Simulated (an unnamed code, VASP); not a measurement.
**Cross-check of NaI between VASP and the unnamed code**

Wanted: the spread between two codes on one cell, functional and k mesh. The cell is taken from a series of runs on this material, whose earlier steps may have relaxed, scaled, displaced or heated it; both programs get it as it stands.

Program: the unnamed code. Level of theory: plane waves, with VASP 6.6.1 beside it; HF with an exact-exchange share of 1. Results are calculated unless marked as measured.

## 1. The starting structure

Symmetry: Fm-3m, No. 225, cubic system. The conventional cell has a = 6.473 Å, b = 6.473 Å, c = 6.473 Å, α = 90.00°, β = 90.00°, γ = 90.00°. Nearest to Na lie 6 I at 3.24 Å. I has 6 Na at 3.24 Å nearest. Farther neighbours and most contacts between anions are not listed.

## 2. VASP: single point, HF with an exact-exchange share of 1

A single point takes one fixed geometry, so differences don't come from the geometry; what else differs is listed under the comparison.

Lines of VASP's logs that name or quote its potential files are left out.

The run reads the wave functions of an earlier VASP run, which isn't shown here.

Input file INCAR:

```
SYSTEM = NaI
PREC = Accurate
ENCUT = 400
EDIFF = 1E-06
NELM = 100
ISMEAR = 0
SIGMA = 0.01
LREAL = .FALSE.
ALGO = Normal
LHFCALC = .TRUE.
AEXX = 1
GGA = PE
ALDAC = 0
AGGAC = 0
LASPH = .TRUE.
NBANDS = 13
PRECFOCK = Fast
LORBIT = 11
LWAVE = .FALSE.
LCHARG = .FALSE.
KPAR = 8
ISIF = 2
```

Input file POSCAR:

```
NaI
1.0
    0.0000000000      3.2364000000      3.2364000000
    3.2364000000      0.0000000000      3.2364000000
    3.2364000000      3.2364000000      0.0000000000
Na I
1 1
Direct
    0.0000000000      0.0000000000      0.0000000000
    0.5000000000      0.5000000000      0.5000000000
```

Input file KPOINTS:

```
Automatic mesh
0
Gamma
4 4 4
0 0 0
```

PAW data sets: Na_pv and I (PBE family, release 64).

Command:

```sh
$ mpirun -np 8 vasp_std
```

Numbers of over 12 decimals in the logs are rounded to 6 here.

What it wrote:

```text
[banner, memory and clock lines left out]
running    8 mpi-ranks, on    1 nodes
 distrk:  each k-point on    1 cores,    8 groups
 distr:  one band on    1 cores,    1 groups

 POSCAR found type information on POSCAR NaI
 POSCAR found :  2 types and       2 ions
|                                                                             |
|           W    W    AA    RRRRR   N    N  II  N    N   GGGG   !!!           |
|           W    W   A  A   R    R  NN   N  II  NN   N  G    G  !!!           |
|           W    W  A    A  R    R  N N  N  II  N N  N  G       !!!           |
|           W WW W  AAAAAA  RRRRR   N  N N  II  N  N N  G  GGG   !            |
|           WW  WW  A    A  R   R   N   NN  II  N   NN  G    G                |
|           W    W  A    A  R    R  N    N  II  N    N   GGGG   !!!           |
|                                                                             |
|     For optimal performance we recommend to set                             |
|       NCORE = 2 up to number-of-cores-per-socket                            |
|     NCORE specifies how many cores store one orbital (NPAR=cpu/NCORE).      |
|     This setting can greatly improve the performance of VASP for DFT.       |
|     The default, NCORE=1 might be grossly inefficient on modern             |
|     multi-core architectures or massively parallel machines. Do your        |
|     Unfortunately you need to use the default for GW and RPA                |
|     calculations (for HF NCORE is supported but not extensively tested      |
|     yet).                                                                   |
|                                                                             |

 LDA part: xc-table for (Slater+PW92), standard interpolation
 found WAVECAR, reading the header
 POSCAR, INCAR and KPOINTS ok, starting setup
 FFT: planning ... GRIDC
 FFT: planning ... GRID_SOFT
 FFT: planning ... GRID
 reading WAVECAR
 the WAVECAR file was read successfully
 initial charge from wavefunction
 entering main loop
       N       E                     dE             d eps       ncg     rms          rms(c)
DAV:   1    -0.102000753485E+02   -0.10200E+02   -0.48830E+00   208   0.175E+01    0.220E+01
DAV:   2    -0.103514147830E+02   -0.15134E+00   -0.37926E-01   261   0.521E+00    0.201E+01
DAV:   3    -0.103404260649E+02    0.10989E-01   -0.15656E-02   247   0.137E+00    0.125E+01
DAV:   4    -0.103323049327E+02    0.81211E-02   -0.58451E-03   238   0.859E-01    0.693E+00
DAV:   5    -0.103296807817E+02    0.26242E-02   -0.32152E-03   246   0.517E-01    0.357E+00
DAV:   6    -0.103288073950E+02    0.87339E-03   -0.11178E-03   255   0.255E-01    0.181E+00
DAV:   7    -0.103284861571E+02    0.32124E-03   -0.31766E-04   226   0.118E-01    0.948E-01
DAV:   8    -0.103283879286E+02    0.98228E-04   -0.12902E-04   250   0.693E-02    0.516E-01
DAV:   9    -0.103283708043E+02    0.17124E-04   -0.57226E-05   226   0.450E-02    0.293E-01
DAV:  10    -0.103283715744E+02   -0.77012E-06   -0.22600E-05   260   0.287E-02    0.172E-01
DAV:  11    -0.103283723207E+02   -0.74629E-06   -0.58191E-06   231   0.144E-02
   1 F= -.10328372E+02 E0= -.10328372E+02  d E =-.118852E-35
```

Parts of OUTCAR (step 2):

```text
ion  position               nearest neighbor table
   1  0.000  0.000  0.000-
   2  0.500  0.500  0.500-

  LATTYP: Found a face centered cubic cell.
 ALAT       =     6.4728000000

 Subroutine GETGRP returns: Found 48 space group operations
 (whereof 48 operations were pure point group operations)

The static configuration has the point symmetry O_h .

 Found      8 irreducible k-points:

   k-points           NKPTS =      8   k-points in BZ     NKDIM =     64   number of bands    NBANDS=     13

   dimension x,y,z NGX =    30 NGY =   30 NGZ =   30
   dimension x,y,z NGXF=    60 NGYF=   60 NGZF=   60

   ENCUT  =  400.0 eV  29.40 Ry    5.42 a.u.   7.46  7.46  7.46*2*pi/ulx,y,z

   NELECT =      14.0000    total number of electrons

 k-points in reciprocal lattice and weights: Automatic mesh
   0.00000000  0.00000000  0.00000000       0.016
   0.25000000  0.00000000  0.00000000       0.125
   0.50000000  0.00000000  0.00000000       0.062
   0.25000000  0.25000000  0.00000000       0.094
   0.50000000  0.25000000  0.00000000       0.375
  -0.25000000  0.25000000  0.00000000       0.188
   0.50000000  0.50000000  0.00000000       0.047
  -0.25000000  0.50000000  0.25000000       0.094

  exchange ACFDT corr.  =         0.00000000  see jH, gK, PRB 81, 115126

 average (electrostatic) potential at core
       1 -19.6214       2 -76.2260

 E-fermi :  -2.3687

 k-point     1 :       0.0000    0.0000    0.0000
  band No.  band energies     occupation
    ...
      3     -34.3699      2.00000
      4     -17.1892      2.00000
      5      -2.4550      2.00000
      6      -2.4550      2.00000
      7      -2.4550      2.00000
      8       8.4386      0.00000
      9      12.8860      0.00000
     10      12.8860      0.00000
     11      12.8860      0.00000
     12      15.2127      0.00000
    ...

 k-point     2 :       0.2500    0.0000    0.0000
  band No.  band energies     occupation
    ...
      3     -34.3698      2.00000
      4     -16.9564      2.00000
      5      -4.0269      2.00000
      6      -2.6508      2.00000
      7      -2.6508      2.00000
      8       9.7232      0.00000
      9      12.5485      0.00000
     10      13.0397      0.00000
     11      13.0397      0.00000
     12      14.9255      0.00000
    ...

 k-point     3 :       0.5000    0.0000    0.0000
  band No.  band energies     occupation
    ...
      3     -34.3695      2.00000
      4     -16.7006      2.00000
      5      -5.2805      2.00000
      6      -2.8361      2.00000
      7      -2.8361      2.00000
      8       9.6831      0.00000
      9      12.4628      0.00000
     10      12.4628      0.00000
     11      14.6157      0.00000
     12      15.6577      0.00000
    ...

  Total        0.6803324      0.6803324      0.6803324      0.0000000      0.0000000     -0.0000000
  in kB       16.0773768     16.0773768     16.0773768      0.0000000      0.0000000     -0.0000000
  external PRESSURE =      16.0773768 kB  Pullay stress =       0.0000000 kB

  energy-cutoff  :      400.00
  volume of cell :       67.80
      direct lattice vectors                 reciprocal lattice vectors
     0.000000000  3.236400000  3.236400000    -0.154492646  0.154492646  0.154492646
     3.236400000  0.000000000  3.236400000     0.154492646 -0.154492646  0.154492646
     3.236400000  3.236400000  0.000000000     0.154492646  0.154492646 -0.154492646

 POSITION                                       TOTAL-FORCE (eV/Angst)
 -----------------------------------------------------------------------------------
      0.00000      0.00000      0.00000        -0.000000      0.000000     -0.000000
      3.23640      3.23640      3.23640         0.000000     -0.000000      0.000000
 -----------------------------------------------------------------------------------
    total drift:                               -0.000000      0.000000      0.000000

  FREE ENERGIE OF THE ION-ELECTRON SYSTEM (eV)
  ---------------------------------------------------
  free  energy   TOTEN  =       -10.3283723207 eV

  energy  without entropy=      -10.3283723207  energy(sigma->0) =      -10.32837232

 total charge
# of ion       s       p       d       tot
------------------------------------------
    1        0.030   5.991   0.000   6.021
    2        1.492   3.208   0.001   4.700
--------------------------------------------------
tot          1.522   9.198   0.001  10.721

[... 3 further parts left out ...]
```

The k-mesh is coarse for unscreened exact exchange, which converges slowly with it.

(Continued in part 2 of 2.)

[Lines on the potential files, build, host, timing and source positions are cut from VASP's logs without a mark.]

[Logs are printed without paths, hosts, clocks, repeated set-up lines and the standing remarks that a program may print on its own settings, such as how far it seeks lower states.]

[Hosts, paths, dates, database ids (printed as entryN), source tags and the programs' standing remarks are cut or masked in the printed files.]

[VASP runs that did not converge can be left out without a line of their own.]
